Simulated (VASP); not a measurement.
# A VASP study of MnAs (LDA + U): structure first, properties next

How well does LDA + U reproduce what experiment finds for MnAs? The cell is relaxed first, and properties follow on it. The steps: magnetic order: ferromagnetic, magnetic order: antiferromagnetic within the cell, magnetic order: antiferromagnetic, q = (0, 0, 1/2), magnetic order: antiferromagnetic, q = (1/2, 1/2, 1/2), magnetic order: antiferromagnetic, q = (1/2, 1/2, 0), the orders side by side, relaxing cell and atoms (LDA + U), second relaxation, density, ELF and potential (LDA + U), bands along the symmetry lines (LDA + U), total and projected DOS (LDA + U), vibrations at Γ (LDA + U), volume scan with LDA + U and fit for LDA + U. The start is a computed cell from the Materials Project.

Calculated with VASP 6.6.1; LDA, DFT+U (Mn d 5 eV), spin-polarised from a ferromagnetic start; plane waves and PAW (Mn_pv, As), in the first sound run; inputs show where later runs differ.

**Measured values to reproduce.**

“Local Symmetry Deviation from the Average Structure of MnAs Revealed by Pair Distribution Function” (2024, pmc:11337163) reports for MnAs, hexagonal NiAs-type (alpha), by synchrotron powder XRD, Rietveld (phase-pure powder from solid-state synthesis, 298 K): lattice constant a (a of hexagonal cell) 3.72132 ± 3e-05 Å [room-temperature average structure; PDF shows local orthorhombic distortion]; lattice constant c (c of hexagonal cell) 5.70548 ± 2e-05 Å [room-temperature average structure; PDF shows local orthorhombic distortion].

For MnAs, hexagonal NiAs-type (stoichiometric single crystal from earlier work, 0 K), “Tunable Second-Order Structural Transition in As-Deficient MnAs” (2024, arxiv:2408.07781) quotes earlier work: moment of Mn (saturation moment per Mn at 0 K, earlier single crystal) 3.4 ± 0.03 μB [literature value quoted from ref. [15]; 0 K value is necessarily extrapolated].

This is a report of a sequence of runs, with most program output left out.

## (1) Set-up

It takes space group P6_3/mmc (No. 194, hexagonal). The conventional cell has a = 3.747 Å, b = 3.747 Å, c = 5.716 Å, α = 90.00°, β = 90.00°, γ = 120.00°. Mn has 6 As at 2.59 Å and 2 Mn at 2.86 Å nearest. Nearest to As lie 6 Mn at 2.59 Å. Farther neighbours are not listed.

## (2) Magnetic order: ferromagnetic

The properties of a magnet depend on its order, so a few collinear patterns are compared first on the cell as listed, beginning with all moments parallel. LDA, the lowest rung, knows the local density alone. A Hubbard U penalises fractional filling of the localised shell, which semilocal functionals favour.

INCAR reads:

```
SYSTEM = MnAs
PREC = Accurate
ENCUT = 400
EDIFF = 1E-06
NELM = 100
ISMEAR = 0
SIGMA = 0.05
LREAL = .FALSE.
ALGO = Normal
GGA = CA
NBANDS = 31
ISPIN = 2
MAGMOM = 4 4 0 0
LDAU = .TRUE.
LDAUTYPE = 2
LDAUL = 2 -1
LDAUU = 5 0
LDAUJ = 0 0
LDAUPRINT = 1
LASPH = .TRUE.
LMAXMIX = 4
LORBIT = 11
LWAVE = .FALSE.
LCHARG = .FALSE.
KPAR = 8
ISIF = 2
```

POSCAR reads:

```
MnAs
1.0
    3.7474839740      0.0000000000      0.0000000000
   -1.8737419870      3.2454163217      0.0000000000
    0.0000000000      0.0000000000      5.7162292751
Mn As
2 2
Direct
    0.0000000000      0.0000000000      0.0000000000
    0.0000000000      0.0000000000      0.5000000000
    0.6666666700      0.3333333300      0.7500000000
    0.3333333300      0.6666666700      0.2500000000
```

KPOINTS reads:

```
Automatic mesh
0
Gamma
7 7 4
0 0 0
```

Potentials, in the order of the species: Mn_pv and As (LDA family, release 64).

The run is started by

```sh
$ mpirun -np 8 vasp_std
```

Wall time 14 s (8 MPI ranks of Intel Xeon Platinum 8375C at 2.90GHz (Ice Lake), shared host); peak memory 1.5 GiB; 1.7 min of CPU time.

The k-mesh is coarse for a metal. A U on the itinerant d states of such a compound is hard to justify; it moves the bands at the Fermi level and favours large moments. At this level the cell is under a pressure of 2.9 GPa, so at these settings it is away from equilibrium.

Numbers from this step:

- SCF cycles: 15
- electrons: 36
- bands: 31
- irreducible k-points: 24
- symmetry operations: 24
- free energy (TOTEN): -25.29 eV
- energy at zero smearing: -25.29 eV
- Fermi energy: 6.674 eV
- pressure: 2.944 GPa
- moment of the cell, from the last line of the log: 8.030 μB
- metallic: yes

Spin moment in the PAW sphere by atom:

```csv
atom,spin moment in the PAW sphere (μB)
Mn1,4.17
Mn2,4.17
As3,-0.20
As4,-0.20
```

The run ends ferromagnetic with a largest moment of 4.17 μB, and the mesh shows no gap.

## (3) Magnetic order: antiferromagnetic within the cell

This step: LDA, DFT+U (Mn d 5 eV), spin-polarised from an antiferromagnetic start; plane waves and PAW (Mn_pv, As) (VASP 6.6.1).

Next, a pattern with opposite moments.

INCAR: that of step 2 with these lines changed.

```diff
@@ -10,5 +10,5 @@
 GGA = CA
-NBANDS = 31
+NBANDS = 26
 ISPIN = 2
-MAGMOM = 4 4 0 0
+MAGMOM = 4 -4 0 0
 LDAU = .TRUE.
```

POSCAR is that of step 2.

KPOINTS is that of step 2.

The run is started by

```sh
$ mpirun -np 8 vasp_std
```

Run time: 17 s. Hardware: 8 MPI ranks; peak memory 1.5 GiB.

This step gave:

| Quantity | Value |
| --- | --- |
| SCF cycles | 16 |
| bands | 26 |
| free energy (TOTEN) | -24.85 eV |
| energy at zero smearing | -24.85 eV |
| Fermi energy | 6.397 eV |
| pressure | 1.934 GPa |

Spin moment in the PAW sphere by atom:

```csv
atom,spin moment in the PAW sphere (μB)
Mn1,4.14
Mn2,-4.14
As3,0.00
As4,0.00
```

The energy lies +111.2 meV an atom from the first pattern. The run ends antiferromagnetic with a largest moment of 4.14 μB, and the mesh shows no gap.

## (4) Magnetic order: antiferromagnetic, q = (0, 0, 1/2)

System of this step: MnAs. The structure is hexagonal, space group P6_3/mmc (No. 194). The conventional cell has a = 3.747 Å, b = 3.747 Å, c = 5.716 Å, α = 90.00°, β = 90.00°, γ = 120.00°. Nearest to Mn lie 6 As at 2.59 Å and 2 Mn at 2.86 Å. Nearest to As lie 6 Mn at 2.59 Å. Farther neighbours are not listed.

Next, a pattern with opposite moments, which needs a doubled cell; q is given in the reciprocal vectors of the primitive cell.

INCAR: that of step 3 with these lines changed.

```diff
@@ -10,5 +10,5 @@
 GGA = CA
-NBANDS = 26
+NBANDS = 48
 ISPIN = 2
-MAGMOM = 4 -4 0 0
+MAGMOM = 4 -4 4 -4 0 0 0 0
 LDAU = .TRUE.
```

POSCAR reads:

```
MnAs
1.0
    3.7474839740      0.0000000000      0.0000000000
   -1.8737419870      3.2454163217      0.0000000000
    0.0000000000      0.0000000000     11.4324585502
Mn As
4 4
Direct
    0.0000000000      0.0000000000      0.0000000000
    0.0000000000      0.0000000000      0.5000000000
    0.0000000000      0.0000000000      0.2500000000
    0.0000000000      0.0000000000      0.7500000000
    0.6666666700      0.3333333300      0.3750000000
    0.6666666700      0.3333333300      0.8750000000
    0.3333333300      0.6666666700      0.1250000000
    0.3333333300      0.6666666700      0.6250000000
```

KPOINTS reads:

```
Automatic mesh
0
Gamma
7 7 2
0 0 0
```

The run is started by

```sh
$ mpirun -np 8 vasp_std
```

Elapsed: 42 s, on 8 MPI ranks; peak memory 2.2 GiB.

This step gave:

```
electrons               : 72
bands                   : 48
irreducible k-points    : 16
symmetry operations     : 12
free energy (TOTEN)     : -50.0585 eV
energy at zero smearing : -50.0570 eV
Fermi energy            : 6.685 eV
pressure                : 1.917 GPa
```

Spin moment in the PAW sphere by atom:

```csv
atom,spin moment in the PAW sphere (μB)
Mn1,4.14
Mn2,-4.14
Mn3,4.14
Mn4,-4.14
As5,0.00
As6,0.00
As7,-0.20
As8,0.20
```

Force by atom:

```csv
atom,x (eV/Å),y (eV/Å),z (eV/Å),size
Mn1,0.000,0.000,-0.394,0.394
Mn2,0.000,0.000,-0.394,0.394
Mn3,0.000,0.000,0.394,0.394
Mn4,0.000,0.000,0.394,0.394
As5,0.000,0.000,0.000,0.000
As6,0.000,0.000,0.000,0.000
As7,0.000,0.000,0.000,0.000
As8,0.000,0.000,0.000,0.000
```

The energy lies +66.1 meV an atom from the first pattern. The run ends antiferromagnetic with a largest moment of 4.14 μB, and the mesh shows no gap.

## (5) Magnetic order: antiferromagnetic, q = (1/2, 1/2, 1/2)

INCAR is that of step 4.

POSCAR reads:

```
MnAs
1.0
    7.4949679480      0.0000000000      0.0000000000
    1.8737419870      3.2454163217      0.0000000000
    3.7474839740      0.0000000000      5.7162292751
Mn As
4 4
Direct
    0.0000000000      0.0000000000      0.0000000000
    0.5000000000      0.0000000000      0.0000000000
    0.7500000000      0.0000000000      0.5000000000
    0.2500000000      0.0000000000      0.5000000000
    0.7916666700      0.3333333300      0.7500000000
    0.2916666700      0.3333333300      0.7500000000
    0.7083333300      0.6666666700      0.2500000000
    0.2083333300      0.6666666700      0.2500000000
```

KPOINTS reads:

```
Automatic mesh
0
Gamma
7 7 7
0 0 0
```

The run is started by

```sh
$ mpirun -np 8 vasp_std
```

Elapsed: 2.6 min, on 8 MPI ranks; peak memory 3.8 GiB; 19 min of CPU time.

At this level the cell is under a pressure of 2.4 GPa, so at these settings it is away from equilibrium.

Numbers from this step:

```
irreducible k-points    : 64
symmetry operations     : 4
free energy (TOTEN)     : -50.0229 eV
energy at zero smearing : -50.0206 eV
Fermi energy            : 6.484 eV
pressure                : 2.419 GPa
```

Spin moment in the PAW sphere by atom:

```csv
atom,spin moment in the PAW sphere (μB)
Mn1,4.12
Mn2,-4.12
Mn3,4.12
Mn4,-4.12
As5,0.00
As6,0.00
As7,-0.09
As8,0.09
```

Force by atom:

```csv
atom,x (eV/Å),y (eV/Å),z (eV/Å),size
Mn1,-0.178,0.103,-0.117,0.237
Mn2,-0.178,0.103,-0.117,0.237
Mn3,-0.178,0.103,0.117,0.237
Mn4,-0.178,0.103,0.117,0.237
As5,0.192,-0.111,0.000,0.222
As6,0.192,-0.111,0.000,0.222
As7,0.164,-0.095,0.000,0.189
As8,0.164,-0.095,0.000,0.189
```

The energy lies +70.6 meV an atom from the first pattern. The run ends antiferromagnetic with a largest moment of 4.12 μB, and the mesh shows no gap.

## (6) Magnetic order: antiferromagnetic, q = (1/2, 1/2, 0)

INCAR is that of step 5.

POSCAR reads:

```
MnAs
1.0
    7.4949679480      0.0000000000      0.0000000000
    1.8737419870      3.2454163217      0.0000000000
    0.0000000000      0.0000000000      5.7162292751
Mn As
4 4
Direct
    0.0000000000      0.0000000000      0.0000000000
    0.5000000000      0.0000000000      0.0000000000
    0.0000000000      0.0000000000      0.5000000000
    0.5000000000      0.0000000000      0.5000000000
    0.1666666700      0.3333333300      0.7500000000
    0.6666666700      0.3333333300      0.7500000000
    0.8333333300      0.6666666700      0.2500000000
    0.3333333300      0.6666666700      0.2500000000
```

KPOINTS reads:

```
Automatic mesh
0
Gamma
7 7 4
0 0 0
```

The run is started by

```sh
$ mpirun -np 8 vasp_std
```

The job ended after 1.9 min (8 MPI ranks; peak memory 3.1 GiB).

At this level the cell is under a pressure of 2.3 GPa, so at these settings it is away from equilibrium.

This step gave:

* irreducible k-points: 48
* symmetry operations: 8
* free energy (TOTEN): -49.82 eV
* energy at zero smearing: -49.82 eV
* Fermi energy: 6.585 eV
* pressure: 2.284 GPa

Spin moment in the PAW sphere by atom:

```csv
atom,spin moment in the PAW sphere (μB)
Mn1,4.12
Mn2,-4.12
Mn3,4.12
Mn4,-4.12
As5,-0.02
As6,0.02
As7,-0.02
As8,0.02
```

Force by atom:

```csv
atom,x (eV/Å),y (eV/Å),z (eV/Å),size
Mn1,0.0000,0.0000,0.0000,0.0000
Mn2,0.0000,0.0000,0.0000,0.0000
Mn3,0.0000,0.0000,0.0000,0.0000
Mn4,0.0000,0.0000,0.0000,0.0000
As5,-0.0712,0.0411,0.0000,0.0823
As6,-0.0712,0.0411,0.0000,0.0823
As7,0.0712,-0.0411,0.0000,0.0823
As8,0.0712,-0.0411,0.0000,0.0823
```

The energy lies +95.6 meV an atom from the first pattern. The run ends antiferromagnetic with a largest moment of 4.12 μB, and the mesh shows no gap.

## (7) The orders side by side

This step: collinear orders at LDA, DFT+U (Mn d 5 eV); plane waves and PAW (VASP 6.6.1).

Derived from the runs above.

Patterns, by row:

```csv
start,atoms,energy less that of the first (meV/atom),largest site moment (μB),end state
ferromagnetic,4,0,4.17,ferromagnetic
antiferromagnetic within the cell,4,111.2,4.14,antiferromagnetic
"antiferromagnetic, q = (0, 0, 1/2)",8,66.1,4.14,antiferromagnetic
"antiferromagnetic, q = (1/2, 1/2, 1/2)",8,70.6,4.12,antiferromagnetic
"antiferromagnetic, q = (1/2, 1/2, 0)",8,95.6,4.12,antiferromagnetic
```

The session goes on in the lowest magnetic state found: ferromagnetic. The next one lies 66.1 meV an atom higher.

## (8) Relaxing cell and atoms (LDA + U)

This step: LDA, DFT+U (Mn d 5 eV), spin-polarised from a ferromagnetic start; plane waves and PAW (Mn_pv, As) (VASP 6.6.1).

System of this step: MnAs. It takes space group P6_3/mmc (No. 194, hexagonal). Conventional cell: a = 3.747 Å, b = 3.747 Å, c = 5.716 Å, α = 90.00°, β = 90.00°, γ = 120.00°. Mn has 6 As at 2.59 Å and 2 Mn at 2.86 Å nearest. As has 6 Mn at 2.59 Å nearest. Farther neighbours are not listed.

Properties are meant for the cell that this level of theory prefers, so cell and atoms are relaxed first (ISIF = 3) until forces and stress are small; EDIFFG sets the threshold.

INCAR: that of step 6 with these lines changed.

```diff
@@ -10,5 +10,5 @@
 GGA = CA
-NBANDS = 48
+NBANDS = 31
 ISPIN = 2
-MAGMOM = 4 -4 4 -4 0 0 0 0
+MAGMOM = 4.17 4.17 -0.2 -0.2
 LDAU = .TRUE.
@@ -25,2 +25,5 @@
 KPAR = 8
-ISIF = 2
+IBRION = 2
+NSW = 60
+ISIF = 3
+EDIFFG = -0.01
```

POSCAR reads:

```
MnAs
1.0
    3.7474839740      0.0000000000      0.0000000000
   -1.8737419870      3.2454163217      0.0000000000
    0.0000000000      0.0000000000      5.7162292751
Mn As
2 2
Direct
    0.0000000000      0.0000000000      0.0000000000
    0.0000000000      0.0000000000      0.5000000000
    0.6666666700      0.3333333300      0.7500000000
    0.3333333300      0.6666666700      0.2500000000
```

KPOINTS reads:

```
Automatic mesh
0
Gamma
8 8 5
0 0 0
```

The run is started by

```sh
$ mpirun -np 8 vasp_std
```

The job ended after 63 s (8 MPI ranks; peak memory 1.8 GiB; 8.1 min of CPU time).

The magnetic order is the lowest of the few collinear ones that converged above; longer or canted patterns were not tried. The run keeps the 24 symmetry operations of its start, so it cannot find a distortion of lower symmetry.

Relaxation path:

```csv
step,energy less that of the first step (eV),largest force (eV/Å),pressure (GPa),volume (Å³)
1,0.0000,0.0000,2.98,69.52
2,-0.0225,0.0000,-1.09,72.83
3,-0.0249,0.0000,-0.22,72.03
4,-0.0248,0.0000,-0.12,71.98
5,-0.0271,0.0000,-0.06,71.92
6,-0.0286,0.0000,0.08,71.81
```

```csv
"conventional cell, symmetrised",before,after,change
a (Å),3.747,3.755,+0.2 %
b (Å),3.747,3.755,+0.2 %
c (Å),5.716,5.879,+2.9 %
volume (Å³/atom),17.38,17.95,+3.3 %
```

The relaxed structure:

```
Mn As
1.0
     3.75546    0.00000    0.00000
    -1.87773    3.25232    0.00000
     0.00000    0.00000    5.87919
Mn As
2 2
Direct
  0.00000 0.00000 0.00000
  0.00000 0.00000 0.50000
  0.66667 0.33333 0.75000
  0.33333 0.66667 0.25000
```

Numbers from this step:

```yaml
electrons: 36
bands: 31
irreducible_k_points: 30
symmetry_operations: 24
free_energy_toten: -25.34 eV
energy_at_zero_smearing: -25.34 eV
fermi_energy: 6.349 eV
pressure: 0.08013 GPa
moment_of_the_cell_from_the_last_line_of_the_log: 8.053 μB
scf_cycles_over_all_ionic_steps: 56
```

Spin moment in the PAW sphere by atom:

```csv
atom,spin moment in the PAW sphere (μB)
Mn1,4.21
Mn2,4.21
As3,-0.22
As4,-0.22
```

It ends with forces that vanish by symmetry and a pressure of 0.08 GPa.

## (9) Second relaxation

A relaxation keeps the plane waves of the cell it began with, so it is repeated from the new cell, on a basis made for it.

INCAR is that of step 8.

POSCAR reads:

```
MnAs
1.0
    3.7554613136      0.0000000000      0.0000000000
   -1.8777306568      3.2523249005      0.0000000000
    0.0000000000      0.0000000000      5.8791929729
Mn As
2 2
Direct
    0.0000000000      0.0000000000      0.0000000000
    0.0000000000      0.0000000000      0.5000000000
    0.6666666700      0.3333333300      0.7500000000
    0.3333333300      0.6666666700      0.2500000000
```

KPOINTS is that of step 8.

The run is started by

```sh
$ mpirun -np 8 vasp_std
```

Elapsed: 31 s, on 8 MPI ranks; peak memory 1.7 GiB.

Little changed from the start: no atom moved by 0.005 Å and no cell edge by 0.1 %.

This step gave:

| Quantity | Value |
| --- | --- |
| free energy (TOTEN) | -25.35 eV |
| energy at zero smearing | -25.35 eV |
| Fermi energy | 6.335 eV |
| pressure | 0.01188 GPa |
| moment of the cell, from the last line of the log | 8.054 μB |
| SCF cycles over all ionic steps | 27 |

It ends with forces that vanish by symmetry and a pressure of 0.01 GPa. The volume moved by only 0.12 %, so the volume is settled.

## (10) Density, ELF and potential (LDA + U)

The relaxed cell gets a fresh self-consistent run, on a basis set for its own volume, to fix the density and to check the remaining stress.

INCAR: that of step 9 with these lines changed.

```diff
@@ -23,7 +23,5 @@
 LWAVE = .FALSE.
-LCHARG = .FALSE.
-KPAR = 8
-IBRION = 2
-NSW = 60
-ISIF = 3
-EDIFFG = -0.01
+LCHARG = .TRUE.
+ISIF = 2
+LELF = .TRUE.
+LVHAR = .TRUE.
```

POSCAR reads:

```
MnAs
1.0
    3.7567853889      0.0000000000      0.0000000000
   -1.8783926944      3.2534715833      0.0000000000
    0.0000000000      0.0000000000      5.8820336236
Mn As
2 2
Direct
    0.0000000000      0.0000000000      0.0000000000
    0.0000000000      0.0000000000      0.5000000000
    0.6666666700      0.3333333300      0.7500000000
    0.3333333300      0.6666666700      0.2500000000
```

KPOINTS is that of step 9.

The run is started by

```sh
$ mpirun -np 8 vasp_std
```

Run time: 24 s. Hardware: 8 MPI ranks; peak memory 0.98 GiB; 3 min of CPU time.

With spin, VASP writes an ELF for each channel.

This step gave:

| Property | Result |
| --- | --- |
| SCF cycles | 15 |
| bands | 32 |
| pressure | 0.006118 GPa |

Valence electrons inside each PAW sphere by angular momentum. Sphere charges, by row:

```csv
atom,s (e),p (e),d (e),tot (e)
Mn1,0.291,6.245,4.94,11.48
Mn2,0.291,6.245,4.94,11.48
As3,1.249,1.552,0.032,2.833
As4,1.249,1.552,0.032,2.833
```

Spin density in the ac plane at fractional y = 0.000, with atoms of Mn within 0.2 Å of it.

Ten even steps from '0' (0.0 e/Å³) to '9' (6.4 e/Å³), each cell a mean:
```
75200000000026
32000000000012
00000000000000
00000000000000
00000000000000
00000000000000
00000000000000
10000000000000
42100000000013
86200000000036
96200000000037
53100000000014
11000000000001
00000000000000
00000000000000
00000000000000
00000000000000
00000000000000
21000000000001
64100000000025
96200000000037
```
Columns run along a (3.8 Å), rows up along c (5.9 Å). Atoms in or near the plane, at fractional coordinates: Mn at (0.00, 0.00), Mn at (0.00, 0.50).

ELF of up spins in the ac plane at fractional y = 0.000, with atoms of Mn within 0.2 Å of it. It is the smooth field of the valence electrons, not physical close to the nuclei.

Values, 21 rows by 14 columns, each cell a mean:
```
0.05 0.15 0.29 0.26 0.19 0.21 0.23 0.24 0.23 0.20 0.20 0.28 0.26 0.11
0.24 0.27 0.29 0.22 0.20 0.27 0.33 0.35 0.32 0.25 0.19 0.24 0.29 0.26
0.28 0.26 0.22 0.20 0.28 0.41 0.50 0.52 0.48 0.38 0.26 0.19 0.23 0.27
0.18 0.18 0.19 0.27 0.40 0.54 0.62 0.63 0.60 0.50 0.37 0.23 0.18 0.18
0.17 0.19 0.23 0.34 0.48 0.60 0.66 0.67 0.65 0.58 0.45 0.29 0.22 0.18
0.17 0.18 0.22 0.33 0.47 0.60 0.66 0.67 0.65 0.57 0.44 0.29 0.21 0.18
0.20 0.18 0.18 0.25 0.38 0.52 0.61 0.62 0.59 0.49 0.35 0.22 0.18 0.19
0.30 0.28 0.24 0.19 0.25 0.37 0.46 0.48 0.44 0.34 0.23 0.20 0.25 0.29
0.21 0.26 0.29 0.23 0.20 0.26 0.31 0.33 0.30 0.24 0.19 0.25 0.29 0.24
0.02 0.11 0.28 0.27 0.19 0.20 0.22 0.22 0.21 0.19 0.20 0.29 0.25 0.08
0.01 0.09 0.27 0.27 0.19 0.19 0.20 0.21 0.20 0.18 0.20 0.29 0.23 0.05
0.13 0.21 0.29 0.24 0.19 0.23 0.27 0.28 0.26 0.22 0.19 0.27 0.28 0.19
0.30 0.29 0.26 0.20 0.23 0.34 0.42 0.45 0.40 0.31 0.22 0.21 0.27 0.30
0.24 0.22 0.19 0.22 0.33 0.47 0.56 0.58 0.54 0.44 0.30 0.20 0.19 0.22
0.16 0.17 0.21 0.32 0.45 0.59 0.65 0.66 0.64 0.56 0.42 0.27 0.20 0.17
0.18 0.19 0.24 0.35 0.49 0.61 0.67 0.68 0.66 0.59 0.46 0.30 0.22 0.19
0.17 0.17 0.20 0.29 0.43 0.56 0.64 0.65 0.62 0.53 0.40 0.25 0.19 0.17
0.25 0.23 0.20 0.21 0.31 0.45 0.54 0.56 0.52 0.42 0.29 0.19 0.21 0.24
0.28 0.29 0.27 0.21 0.22 0.31 0.39 0.41 0.37 0.29 0.21 0.22 0.28 0.29
0.09 0.18 0.29 0.25 0.19 0.22 0.25 0.26 0.24 0.20 0.19 0.28 0.27 0.15
0.01 0.08 0.27 0.27 0.19 0.19 0.20 0.20 0.20 0.18 0.20 0.30 0.23 0.05
```
Columns run along a (3.8 Å), rows up along c (5.9 Å). Atoms in or near the plane, at fractional coordinates: Mn at (0.00, 0.00), Mn at (0.00, 0.50).

Valence density in the ac plane at fractional y = 0.000, with atoms of Mn within 0.2 Å of it. It is the smooth field of the valence electrons, not physical close to the nuclei.

Ten steps, logarithmic in the rise over the least value, from '0' (0 e/Å³) to '9' (16 e/Å³), each cell a mean:
```
98621000001479
77421000001257
43210011101123
11101111111011
00001111111000
00001111111000
11101111111111
54210000001134
87521000001357
99731000001479
99731000001479
88621000001368
65310000001235
22111111111112
00001111111000
00001111111000
11001111111001
32111111111112
66311000001246
98621000001478
99731000001479
```
Columns run along a (3.8 Å), rows up along c (5.9 Å). Atoms in or near the plane, at fractional coordinates: Mn at (0.00, 0.00), Mn at (0.00, 0.50).

In this run the pressure is 0.01 GPa, small enough to go on.

(Part 1 of 2 ends here.)

[Lines on the potential files, build, host, timing and source positions are cut from VASP's logs without a mark.]

[Logs are printed without paths, hosts, clocks, repeated set-up lines and the standing remarks that a program may print on its own settings, such as how far it seeks lower states.]

[Hosts, paths, dates, database ids (printed as entryN), source tags and the programs' standing remarks are cut or masked in the printed files.]

[A measured line is paired with the nearest computed mode of its activity, which favours agreement.]

[In band tables of VASP the shares of atoms and orbitals are scaled to a sum of 1 inside the atoms' spheres.]
